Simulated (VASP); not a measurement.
# A VASP study of ZrTa (PBE + D3(BJ)): structure first, properties next

What structure does ZrTa take at this level, and what are its properties? The steps: first try, rough relaxation of the start cell, full relaxation (PBE + D3(BJ)), second relaxation, density, ELF and potential (PBE + D3(BJ)), bands along the symmetry lines (PBE + D3(BJ)), total and projected DOS (PBE + D3(BJ)), bands along the symmetry lines (PBE + D3(BJ) + SOC) and bands along the symmetry lines (PBE + D3(BJ)), changed input. The cell is invented: it takes the structure of COD entry 1527321, ZrRu (space group 221 there), with some of its atoms replaced by other elements, volume scaled by an estimate. It may not be a known or stable phase.

Calculated with VASP 6.6.1; PBE with D3(BJ); plane waves and PAW (Ta_pv, Zr_sv), in the first sound run; inputs show where later runs differ.

Most raw output is cut from this account.

## 1. Set-up

Before any relaxation, the start is as follows. The structure is cubic, space group Pm-3m (No. 221). Conventional cell: a = 3.416 Å, b = 3.416 Å, c = 3.416 Å, α = 90.00°, β = 90.00°, γ = 90.00°. Ta has 8 Zr at 2.96 Å nearest. Nearest to Zr lie 8 Ta at 2.96 Å. It derives from ZrRu. it takes the structure of COD entry 1527321, ZrRu (space group 221 there), with some of its atoms replaced by other elements, volume scaled by an estimate. Farther neighbours are not listed.

As a file:

```
Ta Zr
1.0
     3.41647    0.00000    0.00000
     0.00000    3.41647    0.00000
     0.00000    0.00000    3.41647
Ta Zr
1 1
Direct
  0.00000 0.00000 0.00000
  0.50000 0.50000 0.50000
```

## 2. First try

This run is made with a changed input; what comes of it follows.

The input, INCAR:

```
SYSTEM = ZrTa
PREC = Accurate
ENCUT = 400
EDIFF = 1E-06
NELM = 89
ISMEAR = 1
SIGMA = 0.2
LREAL = .FALSE.
ALGO = Normal
GGA = PE
IVDW = 12
NBANDS = 17
LORBIT = 11
LWAVE = .FALSE.
LCHARG = .FALSE.
IBRION = 2
NSW = 30
ISIF = 3
EDIFFG = -0.01
```

The input, POSCAR:

```
ZrTa
1.0
    3.4164710000      0.0000000000      0.0000000000
    0.0000000000      3.4164710000      0.0000000000
    0.0000000000      0.0000000000      3.4164710000
Ta Zr
1 1
Direct
    0.0000000000      0.0000000000      0.0000000000
    0.5000000000      0.5000000000      0.5000000000
```

The input, KPOINTS:

```
Automatic mesh
0
Gamma
1 1 1
0 0 0
```

Potentials, in the order of the species: Ta_pv and Zr_sv (PBE family, release 64).

Launch:

```
$ mpirun -np 1 vasp_std
```

Run time: 3.6 s. Hardware: 1 MPI rank of Intel Xeon 6975P-C (Granite Rapids), shared host; peak memory 0.15 GiB.

Convergence was reached, but on settings outside the sound range, so the numbers are no properties of the crystal.

The fault in the input: one k point for a small cell (k-mesh = [1, 1, 1]). A small cell needs a mesh; Γ alone serves large cells only.

## 3. Rough relaxation of the start cell

The start is only an estimate, so a cheap relaxation brings it near a minimum before any careful run.

The input, INCAR:

```
SYSTEM = ZrTa
PREC = Normal
ENCUT = 400
EDIFF = 1E-05
NELM = 60
ISMEAR = 1
SIGMA = 0.2
LREAL = .FALSE.
ALGO = Fast
GGA = PE
IVDW = 12
NBANDS = 17
LORBIT = 11
LWAVE = .FALSE.
LCHARG = .FALSE.
IBRION = 2
NSW = 40
ISIF = 3
EDIFFG = -0.04
```

POSCAR is that of step 2.

The input, KPOINTS:

```
Automatic mesh
0
Gamma
5 5 5
0 0 0
```

Launch:

```
$ mpirun -np 1 vasp_std
```

Elapsed: 4.4 s, on 1 MPI rank; peak memory 0.13 GiB.

This run has no spin polarisation. Its electron count is odd, so without a moment it is a metal by construction. The k-mesh is coarse for a metal. This relaxation is a rough one on cheap settings, only to bring the start near its minimum. Dispersion corrections of this kind ignore metallic screening and tend to overbind metals. The run keeps the 48 symmetry operations of its start, so it cannot find a distortion of lower symmetry.

Step by step:

| step | energy less that of the first step (eV) | largest force (eV/Å) | pressure (GPa) | volume (Å³) |
| --- | --- | --- | --- | --- |
| 1 | 0.0000 | 0.0000 | -4.09 | 39.88 |
| 2 | 0.0197 | 0.0000 | 7.20 | 37.01 |
| 3 | -0.0159 | 0.0000 | -0.04 | 38.68 |

```
conventional cell, symmetrised  before  after  change
                         a (Å)   3.416  3.382  -1.0 %
                         b (Å)   3.416  3.382  -1.0 %
                         c (Å)   3.416  3.382  -1.0 %
              volume (Å³/atom)   19.94  19.34  -3.0 %
```

The relaxed structure:

```cif
data_structure
_symmetry_space_group_name_H-M 'P 1'
_symmetry_Int_Tables_number 1
_cell_length_a 3.3820
_cell_length_b 3.3820
_cell_length_c 3.3820
_cell_angle_alpha 90.000
_cell_angle_beta 90.000
_cell_angle_gamma 90.000
_cell_volume 38.68
loop_
_atom_site_label
_atom_site_type_symbol
_atom_site_fract_x
_atom_site_fract_y
_atom_site_fract_z
_atom_site_occupancy
Ta1 Ta 0.00000 0.00000 0.00000 1
Zr2 Zr 0.50000 0.50000 0.50000 1
```

Numbers from this step:

```yaml
electrons: 23
bands: 17
irreducible_k_points: 10
symmetry_operations: 48
free_energy_toten: -21.13 eV
energy_at_zero_smearing: -21.13 eV
fermi_energy: 7.922 eV
pressure: -0.04376 GPa
metallic: yes
scf_cycles_over_all_ionic_steps: 41
```

It ends with forces that vanish by symmetry and a pressure of -0.04 GPa.

## 4. Full relaxation (PBE + D3(BJ))

Properties are meant for the cell that this level of theory prefers, so cell and atoms are relaxed first (ISIF = 3) until forces and stress are small; EDIFFG sets the threshold.

The input, INCAR:

```
SYSTEM = ZrTa
PREC = Accurate
ENCUT = 400
EDIFF = 1E-06
NELM = 100
ISMEAR = 1
SIGMA = 0.2
LREAL = .FALSE.
ALGO = Normal
GGA = PE
IVDW = 12
NBANDS = 17
LORBIT = 11
LWAVE = .FALSE.
LCHARG = .FALSE.
IBRION = 2
NSW = 60
ISIF = 3
EDIFFG = -0.01
```

The input, POSCAR:

```
ZrTa
1.0
    3.3820481932      0.0000000000      0.0000000000
    0.0000000000      3.3820481932      0.0000000000
    0.0000000000      0.0000000000      3.3820481932
Ta Zr
1 1
Direct
    0.0000000000      0.0000000000      0.0000000000
    0.5000000000      0.5000000000      0.5000000000
```

The input, KPOINTS:

```
Automatic mesh
0
Gamma
7 7 7
0 0 0
```

Launch:

```
$ mpirun -np 1 vasp_std
```

Run time: 6.8 s. Hardware: 1 MPI rank; peak memory 0.15 GiB.

Relaxation path:

| step | energy less that of the first step (eV) | largest force (eV/Å) | pressure (GPa) | volume (Å³) |
| --- | --- | --- | --- | --- |
| 1 | 0.0000 | 0.0000 | 2.15 | 38.68 |
| 2 | 0.0042 | 0.0000 | -2.93 | 40.16 |
| 3 | -0.0040 | 0.0000 | 0.00 | 39.28 |

```
conventional cell, symmetrised  before  after  change
                         a (Å)   3.382  3.399  +0.5 %
                         b (Å)   3.382  3.399  +0.5 %
                         c (Å)   3.382  3.399  +0.5 %
              volume (Å³/atom)   19.34  19.64  +1.5 %
```

The relaxed structure:

```xyz
2
Lattice="3.3994 0.0000 0.0000 0.0000 3.3994 0.0000 0.0000 0.0000 3.3994" Properties=species:S:1:pos:R:3 pbc="T T T"
Ta    0.0000    0.0000    0.0000
Zr    1.6997    1.6997    1.6997
```

Numbers from this step:

* irreducible k-points: 20
* Fermi energy: 7.733 eV
* pressure: -0.002932 GPa
* SCF cycles over all ionic steps: 28

It ends with forces that vanish by symmetry and a pressure of 0.00 GPa.

## 5. Second relaxation

A relaxation keeps the plane waves of the cell it began with, so it is repeated from the new cell, on a basis made for it.

INCAR is that of step 4.

The input, POSCAR:

```
ZrTa
1.0
    3.3993933262      0.0000000000      0.0000000000
    0.0000000000      3.3993933262      0.0000000000
    0.0000000000      0.0000000000      3.3993933262
Ta Zr
1 1
Direct
    0.0000000000      0.0000000000      0.0000000000
    0.5000000000      0.5000000000      0.5000000000
```

KPOINTS is that of step 4.

Launch:

```
$ mpirun -np 1 vasp_std
```

Run time: 3.2 s. Hardware: 1 MPI rank; peak memory 0.15 GiB.

Little changed from the start: no atom moved by 0.005 Å and no cell edge by 0.1 %.

This step gave:

```yaml
free_energy_toten: -21.14 eV
pressure: 0.005390 GPa
scf_cycles_over_all_ionic_steps: 12
```

It ends with forces that vanish by symmetry and a pressure of 0.01 GPa. The volume moved by under 0.01 %: the run met its threshold at the first step.

## 6. Density, ELF and potential (PBE + D3(BJ))

The relaxed cell gets a fresh self-consistent run, on a basis set for its own volume, to fix the density and to check the remaining stress.

Changes to INCAR since step 5:

```diff
@@ -14,6 +14,5 @@
 LWAVE = .FALSE.
-LCHARG = .FALSE.
-IBRION = 2
-NSW = 60
-ISIF = 3
-EDIFFG = -0.01
+LCHARG = .TRUE.
+ISIF = 2
+LELF = .TRUE.
+LVHAR = .TRUE.
```

POSCAR is that of step 5.

KPOINTS is that of step 5.

Launch:

```
$ mpirun -np 1 vasp_std
```

Elapsed: 3.4 s, on 1 MPI rank; peak memory 0.15 GiB.

This step gave:

| Quantity | Value |
| --- | --- |
| SCF cycles | 12 |

Valence electrons inside each PAW sphere by angular momentum. Sphere charges, by row:

```
atom  s (e)  p (e)  d (e)  tot (e)
 Ta1  0.383   6.11  2.377    8.869
 Zr2  2.232   5.98  1.788    9.999
```

ELF in the ac plane at fractional y = 0.000, with atoms of Ta within 0.2 Å of it. It is the smooth field of the valence electrons, not physical close to the nuclei.

Ten even steps from '_' (0.00) to '@' (0.54):
```
____--####==--**%%%%**--==####--__
..--**%%##====##@@@@##====##%%**--
**##%%%%++==++%%@@@@%%++==++%%%%##
######++====**@@@@@@@@**====++####
==========**%%@@@@@@@@%%**========
----==++**%%%%%%####%%%%%%**++==--
++**##%%@@@@%%##****##%%@@@@%%##**
%%%%@@@@@@@@##**++++**##@@@@@@@@%%
%%%%@@@@@@@@##**++++**##@@@@@@@@%%
++**##%%@@@@%%##****##%%@@@@%%##**
----==++**%%%%%%####%%%%%%**++==--
==========**%%@@@@@@@@%%**========
######++====**@@@@@@@@**====++####
**##%%%%++==++%%@@@@%%++==++%%%%##
..--**%%##====##@@@@##====##%%**--
____--####==--**%%%%**--==####--__
____..**##==--++%%%%++--==##**..__
```
Columns run along a (3.4 Å), rows up along c (3.4 Å). Atoms in or near the plane, at fractional coordinates: Ta at (0.00, 0.00).

Electrostatic potential energy in the ac plane at fractional y = 0.000, with atoms of Ta within 0.2 Å of it. With pseudopotentials it is smooth inside the atoms' cores, unlike the true potential.

Values in eV, 14 rows by 14 columns, each cell a mean:
```
-23 -23 -20 -15 -10  -3   1   2   0  -5 -11 -16 -20 -23
-21 -20 -17 -13  -8  -2   1   2   1  -3  -9 -14 -18 -20
-17 -16 -13 -10  -5  -1   1   2   1  -1  -6 -11 -14 -16
-12 -11  -9  -5  -2   1   2   2   2   0  -2  -6  -9 -11
 -5  -5  -3  -1   0   1   1   2   1   1   0  -1  -3  -5
  0   0   1   1   2   1   1   1   1   1   2   1   1   0
  2   2   2   2   2   2   1   1   1   2   2   2   2   2
  0   1   1   1   2   1   1   1   1   1   2   1   1   1
 -4  -3  -2   0   1   1   1   2   1   1   1  -1  -2  -3
-11 -10  -8  -4  -1   1   2   2   2   0  -2  -5  -8 -10
-16 -15 -13 -10  -4   0   1   2   1  -1  -5 -10 -13 -15
-21 -19 -16 -13  -8  -2   1   2   1  -3  -9 -13 -17 -20
-23 -22 -19 -15 -10  -3   1   2   0  -5 -11 -16 -20 -23
-23 -23 -21 -16 -11  -4   0   2   0  -5 -12 -17 -21 -23
```
Columns run along a (3.4 Å; values clipped at the 3rd and 97th percentile), rows up along c (3.4 Å). Atoms in or near the plane, at fractional coordinates: Ta at (0.00, 0.00).

Valence density in the ac plane at fractional y = 0.000, with atoms of Ta within 0.2 Å of it. It is the smooth field of the valence electrons, not physical close to the nuclei.

Values in e/Å³, 14 rows by 14 columns, each cell a mean:
```
4.0 3.6 2.7 1.4 0.5 0.3 0.2 0.2 0.2 0.3 0.7 1.6 2.8 3.8
3.1 2.7 1.9 1.0 0.4 0.3 0.2 0.2 0.2 0.3 0.5 1.1 2.0 2.8
1.8 1.5 1.0 0.6 0.3 0.2 0.2 0.2 0.2 0.2 0.3 0.6 1.1 1.6
0.7 0.6 0.5 0.3 0.3 0.2 0.2 0.2 0.2 0.2 0.3 0.3 0.5 0.7
0.3 0.3 0.3 0.2 0.2 0.2 0.2 0.2 0.2 0.2 0.2 0.2 0.3 0.3
0.2 0.2 0.2 0.2 0.2 0.2 0.2 0.2 0.2 0.2 0.2 0.2 0.2 0.2
0.2 0.2 0.2 0.2 0.2 0.2 0.2 0.2 0.2 0.2 0.2 0.2 0.2 0.2
0.2 0.2 0.2 0.2 0.2 0.2 0.2 0.2 0.2 0.2 0.2 0.2 0.2 0.2
0.3 0.3 0.3 0.2 0.2 0.2 0.2 0.2 0.2 0.2 0.2 0.2 0.3 0.3
0.6 0.5 0.4 0.3 0.2 0.2 0.2 0.2 0.2 0.2 0.3 0.3 0.4 0.5
1.6 1.3 0.9 0.5 0.3 0.2 0.2 0.2 0.2 0.2 0.3 0.6 1.0 1.4
2.9 2.6 1.8 0.9 0.4 0.3 0.2 0.2 0.2 0.3 0.5 1.0 1.9 2.7
3.9 3.5 2.6 1.3 0.5 0.3 0.2 0.2 0.2 0.3 0.6 1.5 2.7 3.6
4.3 3.9 2.9 1.6 0.6 0.3 0.2 0.2 0.2 0.3 0.7 1.8 3.1 4.0
```
Columns run along a (3.4 Å), rows up along c (3.4 Å). Atoms in or near the plane, at fractional coordinates: Ta at (0.00, 0.00).

In this run the pressure is 0.01 GPa, small enough to go on.

## 7. Bands along the symmetry lines (PBE + D3(BJ))

The mesh alone shows little of the dispersion and can miss band extrema, so KPOINTS_OPT adds a path through the symmetry points after the self-consistent cycle.

The input, INCAR:

```
SYSTEM = ZrTa
PREC = Accurate
ENCUT = 400
EDIFF = 1E-06
NELM = 100
ISMEAR = 1
SIGMA = 0.2
LREAL = .FALSE.
ALGO = Normal
GGA = PE
IVDW = 12
NBANDS = 23
LORBIT = 11
LWAVE = .FALSE.
LCHARG = .FALSE.
```

POSCAR is that of step 6.

KPOINTS is that of step 6.

The input, KPOINTS_OPT:

```
Line mode
16
Line-mode
Reciprocal
  0.00000000   0.00000000   0.00000000 GAMMA
  0.00000000   0.50000000   0.00000000 X

  0.00000000   0.50000000   0.00000000 X
  0.50000000   0.50000000   0.00000000 M

  0.50000000   0.50000000   0.00000000 M
  0.00000000   0.00000000   0.00000000 GAMMA

  0.00000000   0.00000000   0.00000000 GAMMA
  0.50000000   0.50000000   0.50000000 R

  0.50000000   0.50000000   0.50000000 R
  0.00000000   0.50000000   0.00000000 X

  0.50000000   0.50000000   0.00000000 M
  0.50000000   0.50000000   0.50000000 R
```

Launch:

```
$ mpirun -np 1 vasp_std
```

The job ended after 12 s (1 MPI rank; peak memory 0.16 GiB).

Spin-orbit coupling is off here; with elements this heavy it splits and shifts levels by tenths of an eV or more.

This step gave:

```yaml
scf_cycles: 13
bands: 23
pressure: 0.01381 GPa
```

Electronic bands along the path, in eV, zero at the Fermi level; # counts the bands kept:

```csv
point,#1,#2,#3,#4,#5,#6,#7,#8
Γ,-6.64,-3.30,-3.30,0.95,0.95,0.95,3.99,3.99
0.47 of the way,-5.58,-2.71,-2.56,0.85,0.85,1.45,2.39,3.79
X,-3.25,-2.50,-0.99,-0.26,1.17,1.17,1.75,1.75
0.53 of the way,-3.54,-2.81,-0.41,-0.37,-0.25,0.25,2.91,2.95
M,-4.01,-3.28,-1.15,-1.15,1.85,1.85,3.53,4.25
0.53 of the way,-4.79,-2.45,-1.71,-0.13,0.24,1.56,2.18,3.16
Γ,-6.64,-3.30,-3.30,0.95,0.95,0.95,3.99,3.99
0.53 of the way,-3.32,-1.25,-1.17,-1.17,-0.74,-0.74,4.11,4.11
R,-0.88,-0.88,-0.88,-0.76,-0.76,-0.76,4.43,4.43
0.53 of the way,-2.84,-2.15,-1.20,-0.89,-0.16,-0.10,3.36,3.49
X,-3.25,-2.50,-0.99,-0.26,1.17,1.17,1.75,1.75
jump to M,-4.01,-3.28,-1.15,-1.15,1.85,1.85,3.53,4.25
0.47 of the way,-2.89,-2.27,-1.24,-1.24,0.74,0.74,3.92,4.35
R,-0.88,-0.88,-0.88,-0.76,-0.76,-0.76,4.43,4.43
```

Of the projections kept (Ta, Zr), the largest for each band there; the rest of the weight can lie on other orbitals:

| point | #1 | #2 | #3 | #4 | #5 | #6 | #7 | #8 |
| --- | --- | --- | --- | --- | --- | --- | --- | --- |
| Γ | Ta 0.60 | Ta 0.56 | Ta 0.56 | Ta 0.59 | Ta 0.59 | Ta 0.59 | Zr 0.54 | Zr 0.54 |
| X | Ta 0.80 | Zr 0.72 | Ta 1.00 | Zr 1.00 | Ta 0.96 | Ta 0.96 | Zr 0.93 | Zr 0.93 |
| M | Ta 0.55 | Ta 0.56 | Ta 0.55 | Ta 0.55 | Ta 0.59 | Ta 0.59 | Ta 0.81 | Zr 0.72 |
| Γ | Ta 0.60 | Ta 0.56 | Ta 0.56 | Ta 0.59 | Ta 0.59 | Ta 0.59 | Zr 0.54 | Zr 0.54 |
| R | Zr 0.80 | Zr 0.80 | Zr 0.80 | Ta 0.87 | Ta 0.87 | Ta 0.87 | Ta 1.00 | Ta 1.00 |
| X | Ta 0.80 | Zr 0.72 | Ta 1.00 | Zr 1.00 | Ta 0.96 | Ta 0.96 | Zr 0.93 | Zr 0.93 |

There is no gap at this level.

## 8. Total and projected DOS (PBE + D3(BJ))

A density of states needs more k-points than a total energy; ISMEAR = -5 takes tetrahedra, and LORBIT projects the states on the PAW spheres. The mesh is finer than in the run before.

Changes to INCAR since step 7:

```diff
@@ -5,3 +5,3 @@
 NELM = 100
-ISMEAR = 1
+ISMEAR = -5
 SIGMA = 0.2
@@ -15 +15,2 @@
 LCHARG = .FALSE.
+NEDOS = 2001
```

POSCAR is that of step 7.

The input, KPOINTS:

```
Automatic mesh
0
Gamma
10 10 10
0 0 0
```

Launch:

```
$ mpirun -np 1 vasp_std
```

The job ended after 9.8 s (1 MPI rank; peak memory 0.17 GiB).

With tetrahedra the forces and stress of a metal are not exact derivatives of the energy.

Numbers from this step:

| Quantity | Value |
| --- | --- |
| irreducible k-points | 56 |
| free energy (TOTEN) | -21.15 eV |
| Fermi energy | 7.760 eV |
| pressure | -0.3388 GPa |
| DOS at the Fermi level | 4.451 states/eV/cell |

The density of states has structure finer than the step of the table below, so its rows give means over 0.5 eV, whole bins alone (the curve runs from -12.0 to 4.31 eV). Peaks (eV: height): total -2.29: 3.39, -1.17: 6.14, -0.92: 5.17, -0.06: 4.63; Ta d -2.29: 0.842, -0.92: 1.89, -0.06: 1.45; Zr d -2.33: 0.632, -1.17: 1.75, -0.06: 0.970, 3.55: 1.13.

States under -12.0 eV and over 4.3 eV are left out. The density of states by energy, zero at the Fermi level; means over each step; values in states/eV/cell:

| energy (eV) | total | Ta d | Zr d |
| --- | --- | --- | --- |
| -7.0 | 0 | 0 | 0 |
| -6.5 | 0.0343 | 0 | 0 |
| -6.0 | 0.114 | 2.4e-4 | 2.0e-4 |
| -5.5 | 0.178 | 0.00126 | 0.00122 |
| -5.0 | 0.254 | 0.00385 | 0.00389 |
| -4.5 | 0.361 | 0.0112 | 0.0116 |
| -4.0 | 0.803 | 0.0622 | 0.0821 |
| -3.5 | 1.27 | 0.124 | 0.174 |
| -3.0 | 1.23 | 0.259 | 0.240 |
| -2.5 | 2.50 | 0.611 | 0.473 |
| -2.0 | 1.72 | 0.495 | 0.311 |
| -1.5 | 0.970 | 0.308 | 0.188 |
| -1.0 | 3.99 | 1.37 | 1.04 |
| -0.5 | 2.57 | 0.868 | 0.630 |
| 0.0 | 3.79 | 1.20 | 0.833 |
| 0.5 | 2.50 | 0.847 | 0.564 |
| 1.0 | 0.975 | 0.322 | 0.181 |
| 1.5 | 0.673 | 0.311 | 0.121 |
| 2.0 | 0.719 | 0.265 | 0.234 |
| 2.5 | 1.42 | 0.416 | 0.558 |
| 3.0 | 2.15 | 0.695 | 0.871 |
| 3.5 | 2.59 | 0.980 | 0.998 |
| 4.0 | 2.50 | 1.11 | 0.885 |

The finer mesh and the other smearing move the Fermi level by +0.03 eV from the 7×7×7 run, a small shift, which tests the Fermi level alone. Of the states within 0.3 eV of the Fermi level, the largest shares in the PAW spheres are Ta d 32 % and Zr d 22 %. The rest lies in smaller channels or between the spheres.

## 9. Bands along the symmetry lines (PBE + D3(BJ) + SOC)

This step: PBE with D3(BJ), spin-orbit coupling; plane waves and PAW (Ta_pv, Zr_sv); invented cell (VASP 6.6.1).

Levels along the symmetry lines show where the bands peak and cross; KPOINTS_OPT computes them in the converged potential. Spin-orbit coupling needs spinors and the noncollinear program, where each band holds one electron.

The input, INCAR:

```
SYSTEM = ZrTa
PREC = Accurate
ENCUT = 400
EDIFF = 1E-06
NELM = 100
ISMEAR = 1
SIGMA = 0.2
LREAL = .FALSE.
ALGO = Normal
GGA = PE
IVDW = 12
LNONCOLLINEAR = .TRUE.
MAGMOM = 0 0 0 0 0 0
NBANDS = 34
GGA_COMPAT = .FALSE.
LASPH = .TRUE.
LSORBIT = .TRUE.
LMAXMIX = 4
LORBIT = 11
LWAVE = .FALSE.
LCHARG = .FALSE.
```

POSCAR is that of step 8.

The input, KPOINTS:

```
Automatic mesh
0
Gamma
5 5 5
0 0 0
```

KPOINTS_OPT is that of step 7.

Launch:

```
$ mpirun -np 1 vasp_ncl
```

Wall time 41 s (1 MPI rank); peak memory 0.21 GiB.

LASPH is switched on together with spin-orbit coupling, so the change from the scalar run holds both.

This step gave:

| Item | Value |
| --- | --- |
| bands | 34 |
| irreducible k-points | 10 |
| free energy (TOTEN) | -21.93 eV |
| energy at zero smearing | -21.93 eV |
| Fermi energy | 7.753 eV |
| pressure | -1.634 GPa |

On-site spin-orbit energy by atom:

```
atom  on-site spin-orbit energy (eV)
 Ta1                           -1.45
 Zr2                           -0.14
```

[end of part 1 of 2]

[Lines on the potential files, build, host, timing and source positions are cut from VASP's logs without a mark.]

[Logs are printed without paths, hosts, clocks, repeated set-up lines and the standing remarks that a program may print on its own settings, such as how far it seeks lower states.]

[Hosts, paths, dates, database ids (printed as entryN), source tags and the programs' standing remarks are cut or masked in the printed files.]

[A measured line is paired with the nearest computed mode of its activity, which favours agreement.]

[In band tables of VASP the shares of atoms and orbitals are scaled to a sum of 1 inside the atoms' spheres.]
